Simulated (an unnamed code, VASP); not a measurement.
# PbS: VASP beside the unnamed code

Aim: how closely do two programs agree when they are given the same cell, functional and k mesh? The cell is taken from a series of runs on this material, whose earlier steps may have relaxed, scaled, displaced or heated it; both programs get it as it stands.

Method: plane waves, with VASP 6.6.1 beside it; LDA, in the unnamed code.

## Step 1: The structure

Symmetry: Fm-3m, No. 225, cubic system. The conventional cell has a = 5.846 Å, b = 5.846 Å, c = 5.846 Å, α = 90.00°, β = 90.00°, γ = 90.00°. Nearest to Pb lie 6 S at 2.92 to 2.93 Å. Nearest to S lie 6 Pb at 2.92 to 2.93 Å. Farther neighbours and most contacts between anions are not listed. That group holds within 0.01 Å; judged at 0.001 Å it is R3m (No. 160).

## Step 2: unnamed code: relaxation of cell and atoms, LDA

Unnamed-code runs on norm-conserving files, of PseudoDojo where its log says so.

The relaxed volume is the usual yardstick between codes: in a stiff, nearly cubic crystal its relative difference is about their pressure difference at one cell divided by the bulk modulus.

Input file input.yaml:

```yaml
crystal:
  lattice:
    - [2.0669748644, 1.1933684944, 3.3754438458]
    - [-2.0669748644, 1.1933684944, 3.3754438458]
    - [0.0, -2.3867369887, 3.3754438458]
  atoms:
    - { symbol: Pb, position: [0.9779635336, 0.9779635336, 0.9779635336] }
    - { symbol: S, position: [0.4776384664, 0.4776384664, 0.4776384664] }
kpoints:
  mp_grid: { grid: [12, 12, 12] }
hamiltonian:
  xc: lda
  pseudopotentials: { kind: nc }
scf:
  occupations: { method: gaussian, width: 0.01 }
output:
  forces: true
  stress: true
  eigenvalues: true
relax:
  adjacent_minimum: "off"
  f_tol: 0.001
  max_steps: 60
  cell: { stress_tol: 0.01 }
```

Command:

```bash
dft run input.yaml --threads 4 --pin off --max-ram 9216MiB --backend cpu --events-out ev --progress --plain --runs-dir out
```

Numbers of over 12 decimals in the logs are rounded to 6 here.

The log of the run:

```text
Engine: dft, x86_64-unknown-linux-gnu
Pseudopotentials: kind: nc
Pseudopotential: Pb, nc, valence charge 14, recommended cutoff 761.918815 eV (normal), Pb.nc.paw (PseudoDojo's, or run here from an input of PseudoDojo's: the run reads no file of this project's for it)
Pseudopotential: S, nc, valence charge 6, recommended cutoff 734.707429 eV (normal), S.nc.paw (PseudoDojo's, or run here from an input of PseudoDojo's: the run reads no file of this project's for it)
Functional definition: SPW92
  exchange = slater_x
  correlation = pw_c
Crystal: 2 atoms, lattice volume = 49.956 Å³
Basis set: ecut = 761.918815 eV, 2421 PW (Γ)
Bands: 14, of which v1, the nominal top of the filled ones, is band 10 counted from 1 (9 counted from 0)
Symmetry: 6 space group operations
Space group: R3m (ITA 160), of the structure as read, at distance tolerance 3.7e-5 Å
k-points: 189 of 1728 (time reversal used)
Non-local potential: Pb, projectors of the file, l = 0: 2, l = 1: 2, l = 2: 2
Non-local potential: S, projectors of the file, l = 0: 2, l = 1: 2, l = 2: 2
Initial density: superposition of atomic densities (chi_scale 0.1, normalization cell, long waves kept (reshape's long-wave potential 0.00 eV rms))
Initial wavefunctions: pseudopotential atomic-orbital guess
Functional: x = slater, c = lda
SCF iter   1: F=—  HF=-2214.133635 eV  |F-HF|=—  |Δ(HF+E_count)|=         —  Δρ=2.84e-2  dr2=8.56e-1  ethr=3.10e-3  ⟨swp⟩=6.5  Hψ=17067  notcnv=0
preconditioner: auto → none  [insulator: Δε(μ)=0.452 eV  Ē_g=15.369 eV  σ=0.010 eV  W_gap=1.00  n_scr=14 (ndim 8)  ℏωp=23.5 eV  f_vac=0.000  D(μ)=0.00/eV (n_scr^D=0)  ε∞_Penn≈3.3]
SCF iter   2: F=—  HF=-2213.923121 eV  |F-HF|=—  |Δ(HF+E_count)|=   2.11e-1  Δρ=1.49e-2  dr2=1.34e-1  ethr=3.10e-3  ⟨swp⟩=3.0  Hψ=6197  notcnv=0
SCF iter   3: F=—  HF=-2213.887213 eV  |F-HF|=—  |Δ(HF+E_count)|=   3.59e-2  Δρ=5.21e-3  dr2=1.14e-2  ethr=6.71e-4  ⟨swp⟩=2.9  Hψ=4875  notcnv=0
SCF iter   4: F=—  HF=-2213.885337 eV  |F-HF|=—  |Δ(HF+E_count)|=   1.88e-3  Δρ=5.54e-4  dr2=1.19e-4  ethr=5.71e-5  ⟨swp⟩=2.1  Hψ=4088  notcnv=0  defer=1
SCF iter   5: F=—  HF=-2213.885357 eV  |F-HF|=—  |Δ(HF+E_count)|=   2.00e-5  Δρ=8.07e-5  dr2=5.93e-6  ethr=5.93e-7  ⟨swp⟩=2.5  Hψ=4145  notcnv=0
SCF iter   6: F=—  HF=-2213.885355 eV  |F-HF|=—  |Δ(HF+E_count)|=   2.13e-6  Δρ=1.67e-5  dr2=1.79e-7  ethr=2.96e-8  ⟨swp⟩=2.4  Hψ=3939  notcnv=0
SCF iter   7: F=-2213.885355 eV  HF=-2213.885355 eV  |F-HF|=8.54e-9  |Δ(HF+E_count)|=   3.85e-8  Δρ=4.74e-6  dr2=1.19e-8  ethr=5.00e-10  ⟨swp⟩=7.2  Hψ=14727  notcnv=0
SCF 1 converged in 7 iterations: F = -2213.885355 eV  dr2 = 1.19e-8
relax step   1: F+E_penalty+E_count = -2213.88535481 eV  Δ(F+E_penalty+E_count) = +0.000e0 eV  max|allowed force component| = 1.607e-3 eV/Å  Δτ_max = 0.0000 Å  P = +0.014 GPa  Ω = 49.956 Å³  (7 SCF iters, dr2 threshold 1.00e-7 eV, accepted)
[...]
relax step   2: F+E_penalty+E_count = -2213.88535522 eV  Δ(F+E_penalty+E_count) = -4.092e-7 eV  max|allowed force component| = 1.335e-3 eV/Å  Δτ_max = 0.0003 Å  P = -0.011 GPa  Ω = 49.976 Å³  energy of the carried Pulay correction = -5.928e-7 eV  (4 SCF iters, dr2 threshold 5.44e-10 eV, accepted)
[...]
relax step   3: F+E_penalty+E_count = -2213.88535597 eV  Δ(F+E_penalty+E_count) = -7.490e-7 eV  max|allowed force component| = 1.180e-3 eV/Å  Δτ_max = 0.0002 Å  P = -0.005 GPa  Ω = 49.972 Å³  energy of the carried Pulay correction = -4.591e-7 eV  (4 SCF iters, dr2 threshold 3.03e-10 eV, accepted)
[...]
relax step   4: F+E_penalty+E_count = -2213.88535758 eV  Δ(F+E_penalty+E_count) = -1.613e-6 eV  max|allowed force component| = 1.081e-4 eV/Å  Δτ_max = 0.0011 Å  P = +0.000 GPa  Ω = 49.967 Å³  energy of the carried Pulay correction = -3.350e-7 eV  (5 SCF iters, dr2 threshold 8.70e-11 eV, accepted)
[...]
relax step   5: F+E_penalty+E_count = -2213.88535775 eV  Δ(F+E_penalty+E_count) = -1.654e-7 eV  max|allowed force component| = 1.084e-4 eV/Å  Δτ_max = 0.0000 Å  P = +0.000 GPa  Ω = 49.967 Å³  stress off target by 2.17e-4 GPa  SCF on the basis re-selected at this cell (its energy is not comparable with the rows above)  (5 SCF iters)
basis re-selected at this cell: Δ(F+E_penalty+E_count) = -1.654e-7 eV, ΔP = +0.000 GPa vs the last step (what re-selecting the basis moved, of the pressure what is left beyond the Pulay correction that the steps carried, after the strain that the cell walked since its last selection, with what the two solves' SCF thresholds leave and, on support functions, any second-order correction that the steps lacked; it is no m [...]
SCF converged after 5 iterations
Free energy (F): -2213.885358 eV
Harris-Foulkes:  -2213.885358 eV  (|F-HF|=4.55e-13)
Internal energy: -2213.885358 eV  (E = F + TS)
E sigma→0 (E₀):  -2213.885358 eV
Fermi energy:    9.169721 eV
--- Per-component energies (eV) ---
  E_band       = -44.170757
  E_kinetic    = 1043.754612
  E_local      = -1154.947688  (includes V_loc(G=0)·N_el)
  E_nonlocal   = -346.509224
  E_hartree    = 402.809344
  E_xc         = -623.703876
  E_vxc        = -392.087148  (∫ρ·V_xc dr)
  E_ewald      = -1535.288527
  E_smearing   = -0.000000  (= −TS)
  E_closure    = -0.000000  (closes the sum)
  Σ components = -2213.885358   (vs F -2213.885358, Δ=0.00e0)
--- Forces (eV/Å), atoms counted from 1 ---
  atom   1  Pb     0.00000000    -0.00000000    -0.00010841
  atom   2  S     -0.00000000     0.00000000     0.00010841
  max |Σ_I F_I| component: 6.01e-10 eV/Å
--- Stress (GPa, compression-positive) ---
        0.000113       0.000000       0.000000
        0.000000       0.000113       0.000000
        0.000000       0.000000       0.000217
  P = ⅓ Tr σ = 0.0001 GPa (0.001 kbar)
--- Band table (eV; the first three rows and the last of 189) ---
  k-point 0: bands = [... 6 lower, 3.0427, 6.7477, 6.7477, 6.7477, 14.2941, 14.2941, 14.2941, 15.6320]
  k-point 1: bands = [... 6 lower, 2.7963, 6.7680, 6.7680, 6.9346, 13.5762, 13.8526, 13.8526, 15.6412]
  k-point 2: bands = [... 6 lower, 2.1910, 6.8283, 6.8284, 7.3643, 12.4003, 13.0087, 13.0087, 15.6014]
  k-point 188: bands = [... 6 lower, -0.1293, 7.1836, 7.1836, 9.1304, 9.2090, 10.8367, 10.8367, 17.6568]
--- Relaxed structure (4 steps of the walk, 4 accepted, 1 SCFs on fresh bases) ---
  F+E_penalty+E_count = -2213.88535775 eV   max|allowed force component| = 1.084e-4 eV/Å   (the final SCF, on the basis selected at the relaxed cell)
  cell:  # Å, volume = 49.9675 Å³
    - [2.067146, 1.193467, 3.375627]
    - [-2.067146, 1.193467, 3.375627]
    - [0, -2.386934, 3.375627]
  atoms:
    - { symbol: Pb, position: [0.977812, 0.977812, 0.977812] }
    - { symbol: S, position: [0.477790, 0.477790, 0.477790] }
```

Elapsed: 2 min, on 4 threads of AMD EPYC (Zen 3), shared host; peak memory 0.61 GiB.

## Step 3: VASP: relaxation of cell and atoms, LDA

The same cell, functional (in two slightly different forms), mesh and smearing now go to VASP, with its own data sets.

Lines of VASP's logs that name or quote its potential files are left out.

Input file INCAR:

```
SYSTEM = PbS
PREC = Accurate
ENCUT = 500
EDIFF = 1E-07
NELM = 120
ISMEAR = 0
SIGMA = 0.01
LREAL = .FALSE.
ALGO = Normal
GGA = PW92
NBANDS = 16
LORBIT = 11
LWAVE = .FALSE.
LCHARG = .FALSE.
ISIF = 3
IBRION = 2
NSW = 80
EDIFFG = -0.005
LASPH = .TRUE.
GGA_COMPAT = .FALSE.
NELMIN = 4
```

Input file POSCAR:

```
PbS
1.0
    2.0669750000      1.1933680000      3.3754440000
   -2.0669750000      1.1933680000      3.3754440000
    0.0000000000     -2.3867370000      3.3754440000
Pb S
1 1
Direct
    0.9779636282      0.9779636282      0.9779632185
    0.4776385352      0.4776385352      0.4776381255
```

Input file KPOINTS:

```
Automatic mesh
0
Gamma
12 12 12
0 0 0
```

Potentials, in the order of the species: Pb_d and S (LDA family, release 64).

Command:

```bash
mpirun -np 1 vasp_std
```

The log of the run:

```text
[banner, memory and clock lines left out]
running    1 mpi-ranks, on    1 nodes
 distrk:  each k-point on    1 cores,    1 groups
 distr:  one band on    1 cores,    1 groups

 POSCAR found type information on POSCAR PbS
 POSCAR found :  2 types and       2 ions
|                                                                             |
|               ----> ADVICE to this user running VASP <----                  |
|                                                                             |
|     You enforced a specific xc type in the INCAR file but a different       |
|     [... a line on the potential file left out ...]
|     I HOPE YOU KNOW WHAT YOU ARE DOING!                                     |
|                                                                             |

|                                                                             |
|           W    W    AA    RRRRR   N    N  II  N    N   GGGG   !!!           |
|           W    W   A  A   R    R  NN   N  II  NN   N  G    G  !!!           |
|           W    W  A    A  R    R  N N  N  II  N N  N  G       !!!           |
|           W WW W  AAAAAA  RRRRR   N  N N  II  N  N N  G  GGG   !            |
|           WW  WW  A    A  R   R   N   NN  II  N   NN  G    G                |
|           W    W  A    A  R    R  N    N  II  N    N   GGGG   !!!           |
|                                                                             |
|     Inconsistent Bravais lattice types found for crystalline and            |
|     reciprocal lattice:                                                     |
|                                                                             |
|        Crystalline: rhombohedral (trigonal)                                 |
|        Reciprocal : body-centered cubic                                     |
|                    (instead of rhombohedral (trigonal))                     |
|                                                                             |
|     In most cases this is due to inaccuracies in the specification of       |
|     the crytalline lattice vectors.                                         |
|                                                                             |
|     Suggested SOLUTIONS:                                                    |
|      ) Refine the lattice parameters of your structure,                     |
|      ) and/or try changing SYMPREC.                                         |
|                                                                             |

 LDA part: xc-table for (Slater(with rela. corr.)+PW92), standard interpolation
 POSCAR, INCAR and KPOINTS ok, starting setup
 FFT: planning ... GRIDC
 FFT: planning ... GRID_SOFT
 FFT: planning ... GRID
 WAVECAR not read
 entering main loop
       N       E                     dE             d eps       ncg     rms          rms(c)
DAV:   1     0.147289238409E+03    0.14729E+03   -0.93085E+03  6064   0.134E+03
DAV:   2     0.164499861496E+00   -0.14712E+03   -0.14263E+03  6616   0.324E+02
DAV:   3    -0.101871464370E+02   -0.10352E+02   -0.10288E+02  7920   0.876E+01
DAV:   4    -0.104116580927E+02   -0.22451E+00   -0.22443E+00  7512   0.151E+01
DAV:   5    -0.104214202960E+02   -0.97622E-02   -0.97618E-02  9000   0.291E+00    0.483E+00
DAV:   6    -0.100045133398E+02    0.41691E+00   -0.12560E+00  9632   0.820E+00    0.339E+00
DAV:   7    -0.999642587998E+01    0.80875E-02   -0.10531E-01  7976   0.175E+00    0.179E+00
DAV:   8    -0.999314192823E+01    0.32840E-02   -0.10200E-02  8128   0.109E+00    0.118E-01
DAV:   9    -0.999284770168E+01    0.29423E-03   -0.17931E-03  9800   0.363E-01    0.764E-02
DAV:  10    -0.999287351947E+01   -0.25818E-04   -0.12259E-04  7168   0.875E-02    0.386E-02
DAV:  11    -0.999286824413E+01    0.52753E-05   -0.21806E-05  8608   0.565E-02    0.135E-02
DAV:  12    -0.999286821639E+01    0.27746E-07   -0.10579E-06  8432   0.126E-02    0.193E-03
DAV:  13    -0.999286821225E+01    0.41364E-08   -0.99890E-08  5520   0.257E-03
   1 F= -.99928682E+01 E0= -.99928681E+01  d E =-.999287E+01
 curvature:   0.00 expect dE= 0.000E+00 dE for cont linesearch  0.000E+00
 trial: gam= 0.00000 g(F)=  0.512E-07 g(S)=  0.140E-04 ort = 0.000E+00 (trialstep = 0.100E+01)
 search vector abs. value=  0.141E-04
 bond charge predicted
       N       E                     dE             d eps       ncg     rms          rms(c)
DAV:   1    -0.999306146778E+01   -0.19325E-03   -0.57045E-03  7768   0.129E+00    0.802E-02
DAV:   2    -0.999289687372E+01    0.16459E-03   -0.34505E-04  8176   0.318E-01    0.274E-02
DAV:   3    -0.999287144613E+01    0.25428E-04   -0.10355E-04  8352   0.172E-01    0.653E-03
DAV:   4    -0.999287159724E+01   -0.15111E-06   -0.27887E-06  7272   0.145E-02    0.326E-03
DAV:   5    -0.999287162218E+01   -0.24935E-07   -0.24352E-07  7896   0.537E-03
   2 F= -.99928716E+01 E0= -.99928716E+01  d E =-.340993E-05
 trial-energy change:   -0.000003  1 .order   -0.000004   -0.000014    0.000005
 step:   0.6585(harm=  0.7200)  dis= 0.00002  next Energy=    -9.992873 (dE=-0.438E-05)
 reached required accuracy - stopping structural energy minimisation
```

OUTCAR, selected parts (step 3):

```text
ion  position               nearest neighbor table
   1  0.978  0.978  0.978-   2 2.92   2 2.92   2 2.92   2 2.93   2 2.93   2 2.93
   2  0.478  0.478  0.478-   1 2.92   1 2.92   1 2.92   1 2.93   1 2.93   1 2.93

  LATTYP: Found a trigonal (rhomboedric) cell.
 ALAT       =     4.1340216534
 COS(alpha) =     0.5000173325

 Subroutine GETGRP returns: Found  6 space group operations
 (whereof  6 operations were pure point group operations)

The static configuration has the point symmetry C_3v.

 Found    189 irreducible k-points:

   k-points           NKPTS =    189   k-points in BZ     NKDIM =    189   number of bands    NBANDS=     16

   dimension x,y,z NGX =    30 NGY =   30 NGZ =   30
   dimension x,y,z NGXF=    60 NGYF=   60 NGZF=   60

   ENCUT  =  500.0 eV  36.75 Ry    6.06 a.u.   7.54  7.54  7.54*2*pi/ulx,y,z

   NELECT =      20.0000    total number of electrons

 k-points in reciprocal lattice and weights: Automatic mesh
   0.00000000  0.00000000  0.00000000       0.001
   0.08333333  0.00000000  0.00000000       0.003
   0.08333333  0.08333333  0.08333333       0.001
   0.16666667  0.00000000  0.00000000       0.003
   0.16666667  0.16666667  0.16666667       0.001
   0.25000000  0.00000000 -0.00000000       0.003
   0.25000000  0.25000000  0.25000000       0.001
   0.33333333  0.00000000  0.00000000       0.003
   0.33333333  0.33333333  0.33333333       0.001
[...]
-0.33333333  0.50000000  0.16666667       0.007
  -0.25000000  0.50000000  0.25000000       0.003

 average (electrostatic) potential at core
       1 -91.1600       2 -85.6862

 E-fermi :   6.2521

 k-point     1 :       0.0000    0.0000    0.0000
  band No.  band energies     occupation
    ...
      6      -7.7895      2.00000
      7       0.1710      2.00000
      8       3.8009      2.00000
      9       3.8011      2.00000
     10       3.8011      2.00000
     11      11.3709      0.00000
     12      11.3709      0.00000
     13      11.3709      0.00000
     14      12.7163      0.00000
     15      12.7165      0.00000
    ...

 k-point     2 :       0.0833    0.0000    0.0000
  band No.  band energies     occupation
    ...
      6      -7.7243      2.00000
      7      -0.0797      2.00000
      8       3.8217      2.00000
      9       3.8218      2.00000
     10       3.9938      2.00000
     11      10.6503      0.00000
     12      10.9311      0.00000
     13      10.9312      0.00000
     14      12.7048      0.00000
     15      12.9136      0.00000
    ...

 k-point     3 :       0.0833    0.0833    0.0833
  band No.  band energies     occupation
    ...
      6      -7.7243      2.00000
      7      -0.0797      2.00000
      8       3.8218      2.00000
      9       3.8218      2.00000
     10       3.9937      2.00000
     11      10.6503      0.00000
     12      10.9312      0.00000
     13      10.9312      0.00000
     14      12.7048      0.00000
     15      12.9137      0.00000
    ...

  Total       -0.0054367     -0.0054367     -0.0055634      0.0000000      0.0000000      0.0000000
  in kB       -0.1741872     -0.1741871     -0.1782473      0.0000000      0.0000000      0.0000000
  external PRESSURE =      -0.1755405 kB  Pullay stress =       0.0000000 kB

  energy-cutoff  :      500.00
  volume of cell :       50.01
      direct lattice vectors                 reciprocal lattice vectors
     2.067672162  1.193770506  3.376567273     0.241817832  0.139613619  0.098719603
    -2.067672162  1.193770506  3.376567273    -0.241817832  0.139613619  0.098719603
     0.000000000 -2.387542013  3.376567273     0.000000000 -0.279227237  0.098719561

 POSITION                                       TOTAL-FORCE (eV/Angst)
 -----------------------------------------------------------------------------------
      0.00000     -0.00000      9.90644        -0.000000      0.000000     -0.000663
      0.00000      0.00000      4.83837         0.000000     -0.000000      0.000663
 -----------------------------------------------------------------------------------
    total drift:                               -0.000000     -0.001278      0.000263

  FREE ENERGIE OF THE ION-ELECTRON SYSTEM (eV)
  ---------------------------------------------------
  free  energy   TOTEN  =        -9.9928716222 eV

  energy  without entropy=       -9.9928715340  energy(sigma->0) =       -9.99287158

 reached required accuracy - stopping structural energy minimisation

 total charge
# of ion       s       p       d       tot
------------------------------------------
    1        1.482   0.551   9.846  11.878
    2        1.353   2.326   0.000   3.679
--------------------------------------------------
tot          2.835   2.877   9.846  15.557

[... 3 further parts left out ...]
```

The run keeps the 6 symmetry operations of its start, so it cannot find a distortion of lower symmetry.

## Step 4: Comparison

Known differences besides the potentials themselves: the cutoff is 761.919 eV in the unnamed code and 500 eV in VASP; VASP's log shows a relativistic correction to its local exchange, the unnamed code's none; the unnamed code adds a Pulay correction to the stress that steers its cell, VASP none. Total energies have different zeros and are not compared.

Compared:

```tsv
quantity	unnamed code	VASP	difference
volume (Å³)	49.97	50.01	-0.08 %
edge a after relaxation, in the typed setting (Å)	4.134	4.135	-0.03 %
```

## Step 5: Outcome

```
difference in volume (relaxation of cell and atoms, LDA) : -0.079 %
```

**Reading.** The difference in volume is -0.079 % (relaxation of cell and atoms, LDA), within the 1.2 % picked in this series as the mark of a large difference, as far as the stopping tolerances let one tell. Such differences can come from data sets, numerical settings and the points named under the comparisons, not from the functional's error against experiment.

[Lines on the potential files, build, host, timing and source positions are cut from VASP's logs without a mark.]

[Logs are printed without paths, hosts, clocks, repeated set-up lines and the standing remarks that a program may print on its own settings, such as how far it seeks lower states.]

[Hosts, paths, dates, database ids (printed as entryN), source tags and the programs' standing remarks are cut or masked in the printed files.]

[VASP runs that did not converge can be left out without a line of their own.]
